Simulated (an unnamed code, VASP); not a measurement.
# SnS: VASP beside the unnamed code

One calculation is typed for both programs; each brings its own data sets. How far apart do they land? The cell is taken from a series of runs on this material, whose earlier steps may have relaxed, scaled, displaced or heated it; both programs get it as it stands.

Program: the unnamed code. Level of theory: plane waves, with VASP 6.6.1 beside it; PBEsol. Results are calculated unless marked as measured.

### Step 1. The structure

Symmetry: F-43m, No. 216, cubic system. Conventional cell: a = 6.421 Å, b = 6.421 Å, c = 6.421 Å, α = 90.00°, β = 90.00°, γ = 90.00°. Nearest to Sn lie 4 S at 2.78 Å. Nearest to S lie 4 Sn at 2.78 Å. Farther neighbours and most contacts between anions are not listed.

### Step 2. The unnamed code: relaxation of cell and atoms, PBEsol

The unnamed code runs on its default PAW (the set named soft_2) files.

The relaxed volume is the usual yardstick between codes: in a stiff, nearly cubic crystal its relative difference is about their pressure difference at one cell divided by the bulk modulus.

Contents of input.yaml:

```yaml
crystal:
  lattice:
    - [0.0, 3.2105855164, 3.2105855164]
    - [3.2105855164, 0.0, 3.2105855164]
    - [3.2105855164, 3.2105855164, 0.0]
  atoms:
    - { symbol: Sn, position: [0.0, 0.0, 0.0] }
    - { symbol: S, position: [0.25, 0.25, 0.25] }
kpoints:
  mp_grid: { grid: [12, 12, 12] }
hamiltonian:
  xc: pbesol
scf:
  occupations: { method: gaussian, width: 0.1 }
output:
  forces: true
  stress: true
  eigenvalues: true
  write_density: true
  write_potential: true
  elf: true
  volumetric_format: npy
relax:
  adjacent_minimum: "off"
  f_tol: 0.005
  max_steps: 80
  cell: { stress_tol: 0.05 }
```

Started as:

```
$ dft run input.yaml --threads 2 --pin off --max-ram 5120MiB --backend cpu --events-out ev --progress --plain --runs-dir out
```

Numbers of over 12 decimals in the logs are rounded to 6 here.

Output:

```text
Engine: dft, aarch64-unknown-linux-gnu
Pseudopotentials: kind: paw
Pseudopotential: Sn, paw, valence charge 14, recommended cutoff 420 eV (normal), Sn.paw
Pseudopotential: S, paw, valence charge 6, recommended cutoff 420 eV (normal), S.paw
Functional definition: PBEsol
  exchange = pbesol_x
  correlation = pbesol_c
Crystal: 2 atoms, lattice volume = 66.189 Å³
Basis set: ecut = 420 eV, 1291 PW (Γ), exchange–correlation on 64×64×64 points (8 copies of the dense FFT grid, shifted against one another)
Bands: 14, of which v1, the nominal top of the filled ones, is band 10 counted from 1 (9 counted from 0)
Symmetry: 24 space group operations
Space group: F-43m (ITA 216), of the structure as read, at distance tolerance 4.0e-5 Å
k-points: 72 of 1728 (time reversal used)
Non-local potential: Sn, projectors of the file, l = 0: 2, l = 1: 2, l = 2: 2, l = 3: 2
Non-local potential: S, projectors of the file, l = 0: 2, l = 1: 2, l = 2: 2
PAW form: soft (Blöchl's): semilocal exchange-correlation on the pseudo side does not see the compensation charge
PAW frozen core: Sn, regenerated for the run's functional, and the local potential with it (the file was generated under x = pbe(κ = 0.804, μ = 0.219515), c = pbe(β = 0.066725))
PAW frozen core: S, regenerated for the run's functional, and the local potential with it (the file was generated under x = pbe(κ = 0.804, μ = 0.219515), c = pbe(β = 0.066725))
PAW one-centre angular grid: Sn, 590 points (default); XC on 64 Gauss nodes
PAW one-centre angular grid: S, 110 points (default); XC on 64 Gauss nodes
Initial density: superposition of atomic densities (neutral atoms: chi_scale 0, normalization atom), corrected by the library's trained network
Initial wavefunctions: pseudopotential atomic-orbital guess
Functional: x = pbesol(κ = 0.804, μ = 0.123457), c = pbesol(β = 0.046)
SCF iter   1: F=—  HF=-6834.895958 eV  |F-HF|=—  |Δ(HF+E_count)|=         —  Δρ=2.31e-3  dr2=4.36e-3  ethr=1.77e-3  ⟨swp⟩=5.8  Hψ=5885  notcnv=0
preconditioner: auto → Kerker (q_TF=auto, 2.235 Å⁻¹)  [metal: Δε(μ)=0.080 eV  Ē_g=8.907 eV  σ=0.100 eV  W_gap=0.42  n_scr=14 (ndim 8)  ℏωp=14.4 eV  f_vac=0.084  D(μ)=0.32/eV (n_scr^D=0)]
SCF iter   2: F=—  HF=-6834.894254 eV  |F-HF|=—  |Δ(HF+E_count)|=   1.70e-3  Δρ=1.23e-3  dr2=8.51e-4  ethr=2.18e-5  ⟨swp⟩=1.9  Hψ=1757  notcnv=0
SCF iter   3: F=—  HF=-6834.894642 eV  |F-HF|=—  |Δ(HF+E_count)|=   3.89e-4  Δρ=3.10e-4  dr2=1.31e-4  ethr=4.25e-6  ⟨swp⟩=2.0  Hψ=1682  notcnv=0
SCF iter   4: F=—  HF=-6834.894754 eV  |F-HF|=—  |Δ(HF+E_count)|=   1.12e-4  Δρ=1.97e-4  dr2=5.99e-5  ethr=6.54e-7  ⟨swp⟩=2.3  Hψ=1736  notcnv=0
SCF iter   5: F=—  HF=-6834.894866 eV  |F-HF|=—  |Δ(HF+E_count)|=   1.12e-4  Δρ=7.50e-5  dr2=7.30e-6  ethr=2.99e-7  ⟨swp⟩=2.0  Hψ=1329  notcnv=0
SCF iter   6: F=—  HF=-6834.894874 eV  |F-HF|=—  |Δ(HF+E_count)|=   7.50e-6  Δρ=1.69e-5  dr2=2.49e-7  ethr=3.65e-8  ⟨swp⟩=2.0  Hψ=1338  notcnv=0
SCF iter   7: F=-6834.894874 eV  HF=-6834.894874 eV  |F-HF|=1.97e-8  |Δ(HF+E_count)|=   2.09e-7  Δρ=4.22e-6  dr2=1.28e-8  ethr=5.00e-10  ⟨swp⟩=10.8  Hψ=7409  notcnv=0
SCF 1 converged in 7 iterations: F = -6834.894874 eV  dr2 = 1.28e-8
  greatest PAW one-centre occupation: 0.992 electrons in one spin orbital (limit 2), on the Sn atom at site 0 (counted from 0), in its partial waves of l = 2
relax step   1: F+E_penalty+E_count = -6834.89487413 eV  Δ(F+E_penalty+E_count) = +0.000e0 eV  max|allowed force component| = 8.142e-16 eV/Å  Δτ_max = 0.0000 Å  P = -0.060 GPa  Ω = 66.189 Å³  (7 SCF iters, dr2 threshold 1.00e-7 eV, accepted)
[...]
relax step   2: F+E_penalty+E_count = -6834.89490918 eV  Δ(F+E_penalty+E_count) = -3.506e-5 eV  max|allowed force component| = 9.252e-16 eV/Å  Δτ_max = 0.0000 Å  P = +0.018 GPa  Ω = 66.049 Å³  energy of the carried Pulay correction = +1.681e-5 eV  (5 SCF iters, dr2 threshold 8.93e-9 eV, accepted)
[...]
relax step   3: F+E_penalty+E_count = -6834.89489652 eV  Δ(F+E_penalty+E_count) = +1.266e-5 eV  max|allowed force component| = 8.142e-16 eV/Å  Δτ_max = 0.0000 Å  P = +0.018 GPa  Ω = 66.049 Å³  stress off target by 1.78e-2 GPa  SCF on the basis re-selected at this cell (its energy is not comparable with the rows above)  (7 SCF iters)
basis re-selected at this cell: Δ(F+E_penalty+E_count) = +1.266e-5 eV, ΔP = -0.000 GPa vs the last step (what re-selecting the basis moved, of the pressure what is left beyond the Pulay correction that the steps carried, after the strain that the cell walked since its last selection, with what the two solves' SCF thresholds leave and, on support functions, any second-order correction that the steps lacked; it is no m [...]
SCF converged after 7 iterations
Free energy (F): -6834.894897 eV
Harris-Foulkes:  -6834.894897 eV  (|F-HF|=3.64e-12)
Internal energy: -6834.893647 eV  (E = F + TS)
E sigma→0 (E₀):  -6834.894272 eV
Entropy (-TS):   -0.001249 eV (-0.625 meV/atom)
Fermi energy:    5.317937 eV
--- Per-component energies (eV) ---
  E_band       = -165.790118
  E_kinetic    = 290.463305
  E_local      = -1399.486407  (includes V_loc(G=0)·N_el)
  E_nonlocal   = -2.245206
  E_hartree    = 740.617668
  E_xc         = -475.305429
  E_vxc        = -183.597489  (∫ρ·V_xc dr)
  E_paw        = -4644.605127  (= ΣΔE_a)
  E_vpaw       = -352.159650  (= ΣTr[D̂ρ^β])
  E_aug_tail   = 0.000001  (compensation charges beyond the density's cutoff)
  E_ewald      = -1344.679242
  E_core_change = 0.346789  (= ΣΔE_core)
  E_smearing   = -0.001249  (= −TS)
  E_closure    = -0.000000  (closes the sum)
  Σ components = -6834.894897   (vs F -6834.894897, Δ=0.00e0)
--- Forces (eV/Å), atoms counted from 1 ---
  atom   1  Sn    -0.00000000     0.00000000     0.00000000
  atom   2  S      0.00000000    -0.00000000    -0.00000000
  max |Σ_I F_I| component: 4.44e-16 eV/Å
--- Stress (GPa, compression-positive) ---
        0.017807      -0.000000      -0.000000
       -0.000000       0.017807      -0.000000
       -0.000000      -0.000000       0.017807
  P = ⅓ Tr σ = 0.0178 GPa (0.178 kbar)
--- Band table (eV; the first three rows and the last of 72) ---
  k-point 0: bands = [... 6 lower, 0.3768, 2.7242, 2.7242, 2.7242, 7.0277, 7.0277, 7.0277, 10.6161]
  k-point 1: bands = [... 6 lower, 0.1442, 2.6827, 2.6827, 2.8693, 6.9723, 7.1022, 7.1022, 10.9348]
  k-point 2: bands = [... 6 lower, -0.3827, 2.5761, 2.5761, 3.1142, 6.9783, 7.2884, 7.2884, 11.6159]
  k-point 71: bands = [... 6 lower, -2.2264, 1.1643, 1.2443, 5.3546, 7.2800, 7.2859, 9.5975, 10.5567]
--- Relaxed structure (2 steps of the walk, 2 accepted, 1 SCFs on fresh bases) ---
  F+E_penalty+E_count = -6834.89489652 eV   max|allowed force component| = 8.142e-16 eV/Å   (the final SCF, on the basis selected at the relaxed cell)
  cell:  # Å, volume = 66.0494 Å³
    - [0, 3.208335, 3.208335]
    - [3.208335, 0, 3.208335]
    - [3.208335, 3.208335, 0]
  atoms:
    - { symbol: Sn, position: [0, 0, 0] }
    - { symbol: S, position: [0.250000, 0.250000, 0.250000] }
```

The job ended after 11 s (2 threads of Arm Neoverse V2, shared host).

### Step 3. VASP: relaxation of cell and atoms, PBEsol

The same cell, functional, mesh and smearing now go to VASP, with its own data sets.

Lines of VASP's logs that name or quote its potential files are left out.

Contents of INCAR:

```
SYSTEM = SnS
PREC = Accurate
ENCUT = 500
EDIFF = 1E-07
NELM = 120
ISMEAR = 0
SIGMA = 0.1
LREAL = .FALSE.
ALGO = Normal
GGA = PS
NBANDS = 16
LORBIT = 11
LWAVE = .FALSE.
LCHARG = .FALSE.
ISIF = 3
IBRION = 2
NSW = 80
EDIFFG = -0.005
LASPH = .TRUE.
GGA_COMPAT = .FALSE.
NELMIN = 4
```

Contents of POSCAR:

```
SnS
1.0
    0.0000000000      3.2105860000      3.2105860000
    3.2105860000      0.0000000000      3.2105860000
    3.2105860000      3.2105860000      0.0000000000
Sn S
1 1
Direct
    0.0000000000      0.0000000000      0.0000000000
    0.2500000000      0.2500000000      0.2500000000
```

Contents of KPOINTS:

```
Automatic mesh
0
Gamma
12 12 12
0 0 0
```

PAW data sets: Sn_d and S (PBE family, release 64).

Started as:

```
$ mpirun -np 1 vasp_std
```

Output:

```text
[banner, memory and clock lines left out]
running    1 mpi-ranks, on    1 nodes
 distrk:  each k-point on    1 cores,    1 groups
 distr:  one band on    1 cores,    1 groups

 POSCAR found type information on POSCAR SnS
 POSCAR found :  2 types and       2 ions
|                                                                             |
|               ----> ADVICE to this user running VASP <----                  |
|                                                                             |
|     You enforced a specific xc type in the INCAR file but a different       |
|     [... a line on the potential file left out ...]
|     I HOPE YOU KNOW WHAT YOU ARE DOING!                                     |
|                                                                             |

 LDA part: xc-table for (Slater+PW92), standard interpolation
 POSCAR, INCAR and KPOINTS ok, starting setup
 FFT: planning ... GRIDC
 FFT: planning ... GRID_SOFT
 FFT: planning ... GRID
 WAVECAR not read
 entering main loop
       N       E                     dE             d eps       ncg     rms          rms(c)
DAV:   1     0.131375365441E+03    0.13138E+03   -0.96622E+03  2312   0.140E+03
DAV:   2     0.352265044760E+01   -0.12785E+03   -0.12456E+03  2560   0.351E+02
DAV:   3    -0.897250319495E+01   -0.12495E+02   -0.12399E+02  2976   0.973E+01
DAV:   4    -0.930025384722E+01   -0.32775E+00   -0.32768E+00  2888   0.181E+01
DAV:   5    -0.931279811848E+01   -0.12544E-01   -0.12544E-01  3488   0.319E+00    0.630E+00
DAV:   6    -0.885258122373E+01    0.46022E+00   -0.14571E+00  3536   0.657E+00    0.435E+00
DAV:   7    -0.884882369933E+01    0.37575E-02   -0.10784E-01  2736   0.158E+00    0.207E+00
DAV:   8    -0.884734938463E+01    0.14743E-02   -0.11400E-02  2856   0.974E-01    0.186E-01
DAV:   9    -0.884743499103E+01   -0.85606E-04   -0.29718E-03  3128   0.341E-01    0.115E-01
DAV:  10    -0.884778590810E+01   -0.35092E-03   -0.54801E-04  2824   0.134E-01    0.317E-02
DAV:  11    -0.884781973794E+01   -0.33830E-04   -0.66717E-05  3152   0.504E-02    0.122E-02
DAV:  12    -0.884782561158E+01   -0.58736E-05   -0.13348E-05  2776   0.392E-02    0.745E-03
DAV:  13    -0.884782607679E+01   -0.46521E-06   -0.16583E-06  3312   0.703E-03    0.331E-03
DAV:  14    -0.884782607944E+01   -0.26525E-08   -0.44890E-07  2616   0.498E-03
   1 F= -.88478261E+01 E0= -.88472279E+01  d E =-.884783E+01
 curvature:   0.00 expect dE= 0.000E+00 dE for cont linesearch  0.000E+00
 trial: gam= 0.00000 g(F)=  0.437E-47 g(S)=  0.602E-04 ort = 0.000E+00 (trialstep = 0.100E+01)
 search vector abs. value=  0.602E-04
 bond charge predicted
       N       E                     dE             d eps       ncg     rms          rms(c)
DAV:   1    -0.884864044439E+01   -0.81437E-03   -0.16295E-02  2920   0.188E+00    0.169E-01
DAV:   2    -0.884798731186E+01    0.65313E-03   -0.12760E-03  2968   0.479E-01    0.646E-02
DAV:   3    -0.884785998915E+01    0.12732E-03   -0.32245E-04  3112   0.272E-01    0.160E-02
DAV:   4    -0.884785397195E+01    0.60172E-05   -0.19694E-05  3504   0.445E-02    0.524E-03
DAV:   5    -0.884785371609E+01    0.25586E-06   -0.91084E-07  2952   0.937E-03    0.224E-03
DAV:   6    -0.884785425997E+01   -0.54388E-06   -0.28422E-07  2904   0.559E-03    0.814E-04
DAV:   7    -0.884785413621E+01    0.12376E-06   -0.28264E-08  1320   0.144E-03    0.220E-04
DAV:   8    -0.884785407418E+01    0.62024E-07   -0.60600E-09  1256   0.689E-04
   2 F= -.88478541E+01 E0= -.88472298E+01  d E =-.279947E-04
 trial-energy change:   -0.000028  1 .order   -0.000027   -0.000060    0.000006
 step:   0.9165(harm=  0.9105)  dis= 0.00000  next Energy=    -8.847854 (dE=-0.282E-04)
 reached required accuracy - stopping structural energy minimisation
```

Parts of OUTCAR (step 3):

```text
ion  position               nearest neighbor table
   1  0.000  0.000  0.000-   2 2.78   2 2.78   2 2.78   2 2.78
   2  0.250  0.250  0.250-   1 2.78   1 2.78   1 2.78   1 2.78

  LATTYP: Found a face centered cubic cell.
 ALAT       =     6.4211720000

 Subroutine GETGRP returns: Found 24 space group operations
 (whereof 24 operations were pure point group operations)

The static configuration has the point symmetry T_d .

 Found     72 irreducible k-points:

   k-points           NKPTS =     72   k-points in BZ     NKDIM =     72   number of bands    NBANDS=     16

   dimension x,y,z NGX =    36 NGY =   36 NGZ =   36
   dimension x,y,z NGXF=    72 NGYF=   72 NGZF=   72

   ENCUT  =  500.0 eV  36.75 Ry    6.06 a.u.   8.28  8.28  8.28*2*pi/ulx,y,z

   NELECT =      20.0000    total number of electrons

 k-points in reciprocal lattice and weights: Automatic mesh
   0.00000000  0.00000000  0.00000000       0.001
   0.08333333  0.00000000  0.00000000       0.005
   0.16666667  0.00000000  0.00000000       0.005
   0.25000000  0.00000000  0.00000000       0.005
   0.33333333  0.00000000  0.00000000       0.005
   0.41666667  0.00000000  0.00000000       0.005
   0.50000000  0.00000000  0.00000000       0.002
   0.08333333  0.08333333  0.00000000       0.003
   0.16666667  0.08333333  0.00000000       0.014
[...]
-0.33333333  0.50000000  0.16666667       0.007
  -0.25000000  0.50000000  0.25000000       0.003

 average (electrostatic) potential at core
       1-103.2337       2 -87.7939

 E-fermi :   3.8013

 k-point     1 :       0.0000    0.0000    0.0000
  band No.  band energies     occupation
    ...
      6      -9.5319      2.00000
      7      -1.1395      2.00000
      8       1.2068      2.00000
      9       1.2068      2.00000
     10       1.2068      2.00000
     11       5.5136      0.00000
     12       5.5136      0.00000
     13       5.5136      0.00000
     14       9.0970      0.00000
     15      11.4758      0.00000
    ...

 k-point     2 :       0.0833    0.0000    0.0000
  band No.  band energies     occupation
    ...
      6      -9.4969      2.00000
      7      -1.3723      2.00000
      8       1.1653      2.00000
      9       1.1653      2.00000
     10       1.3519      2.00000
     11       5.4580      0.00000
     12       5.5882      0.00000
     13       5.5882      0.00000
     14       9.4164      0.00000
     15      11.1755      0.00000
    ...

 k-point     3 :       0.1667    0.0000    0.0000
  band No.  band energies     occupation
    ...
      6      -9.3973      2.00000
      7      -1.8996      2.00000
      8       1.0586      2.00000
      9       1.0586      2.00000
     10       1.5968      2.00000
     11       5.4637      0.00000
     12       5.7747      0.00000
     13       5.7747      0.00000
     14      10.0987      0.00000
     15      10.8123      0.00000
    ...

  Total        0.0028345      0.0028345      0.0028345      0.0000000     -0.0000000     -0.0000000
  in kB        0.0687568      0.0687568      0.0687568      0.0000000     -0.0000000     -0.0000000
  external PRESSURE =       0.0687568 kB  Pullay stress =       0.0000000 kB

  energy-cutoff  :      500.00
  volume of cell :       66.05
      direct lattice vectors                 reciprocal lattice vectors
     0.000000000  3.208352808  3.208352808    -0.155843210  0.155843210  0.155843210
     3.208352808  0.000000000  3.208352808     0.155843210 -0.155843210  0.155843210
     3.208352808  3.208352808  0.000000000     0.155843210  0.155843210 -0.155843210

 POSITION                                       TOTAL-FORCE (eV/Angst)
 -----------------------------------------------------------------------------------
      0.00000      3.20835      3.20835        -0.000000      0.000000      0.000000
      1.60418      1.60418      1.60418         0.000000     -0.000000     -0.000000
 -----------------------------------------------------------------------------------
    total drift:                               -0.000000     -0.000000     -0.000000

  FREE ENERGIE OF THE ION-ELECTRON SYSTEM (eV)
  ---------------------------------------------------
  free  energy   TOTEN  =        -8.8478540742 eV

  energy  without entropy=       -8.8466055814  energy(sigma->0) =       -8.84722983

 reached required accuracy - stopping structural energy minimisation

 total charge
# of ion       s       p       d       tot
------------------------------------------
    1        1.413   0.660   9.982  12.055
    2        1.368   2.286   0.000   3.653
--------------------------------------------------
tot          2.780   2.946   9.982  15.708

[... 3 further parts left out ...]
```

CONTCAR:

```
SnS
   1.00000000000000
     0.0000000000000000    3.2083528081679442    3.2083528081679442
     3.2083528081679442    0.0000000000000000    3.2083528081679442
     3.2083528081679442    3.2083528081679442    0.0000000000000000
  Sn              S
     1     1
Direct
     1.0000000000000000    0.0000000000000000    0.0000000000000000
     0.2500000000000000    0.2500000000000000    0.2500000000000000
```

### Step 4. Differences

Known differences besides the potentials themselves: the cutoff is 420 eV in the unnamed code and 500 eV in VASP; the unnamed code makes its cores anew for this functional, VASP keeps those of its PBE data sets; the unnamed code adds a Pulay correction to the stress that steers its cell, VASP none. Total energies have different zeros and are not compared.

Compared:

```tsv
quantity	unnamed code	VASP	difference
volume (Å³)	66.05	66.05	+0.00 %
edge a after relaxation, in the typed setting (Å)	4.537	4.537	+0.00 %
```

### Step 5. Outcome

```yaml
difference_in_volume_relaxation_of_cell_and_atoms_pbesol: -0.0017 %
```

In words: The difference in volume is -0.0017 % (relaxation of cell and atoms, PBEsol), within the 1.2 % picked in this series as the mark of a large difference, as far as the stopping tolerances let one tell. 1 further pair of this series is not shown here. How closely two codes agree says nothing of how well the functional describes the real material.

[Lines on the potential files, build, host, timing and source positions are cut from VASP's logs without a mark.]

[Logs are printed without paths, hosts, clocks, repeated set-up lines and the standing remarks that a program may print on its own settings, such as how far it seeks lower states.]

[Hosts, paths, dates, database ids (printed as entryN), source tags and the programs' standing remarks are cut or masked in the printed files.]

[VASP runs that did not converge can be left out without a line of their own.]
